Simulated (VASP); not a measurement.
LaMg, 2 atoms in the cell. Symmetry: Pm-3m, No. 221, cubic system. The conventional cell has a = 3.925 Å, b = 3.925 Å, c = 3.925 Å, α = 90.00°, β = 90.00°, γ = 90.00°. Around La (site symmetry m-3m) lie 8 Mg at 3.40 Å. Mg (site symmetry m-3m) has 8 La at 3.40 Å as nearest neighbours. 

```yaml
Program: VASP 6.6.1
Task: single point
Functional: PBE
Potentials_or_basis: VASP PAW PBE potentials, release 64 (La, Mg)
Cutoff: 520 eV
k_mesh: 10 × 10 × 10
Occupations: gaussian, width 0.1 eV
Spin: no spin polarisation
Dipole_correction: no
Further_INCAR_settings: ALGO = Normal; EDIFF = 1e-07; NBANDS = 14
```

Potentials or basis: VASP PAW PBE potentials, release 64 (La, Mg).

Launch:

```sh
$ cat potpaw_PBE.64/La/POTCAR potpaw_PBE.64/Mg/POTCAR > POTCAR
$ mpirun -np 1 vasp_std > vasp.out
```

Hardware: 1 thread of Intel(R) Xeon(R) Platinum 8488C (Sapphire Rapids), with other jobs on the host.

How long does it take, and how much memory?

It took 50 s on 1 thread of Intel(R) Xeon(R) Platinum 8488C (Sapphire Rapids), with other jobs on the host, peak memory 0.22 GiB. Counts: scf iterations 14, k points 56.
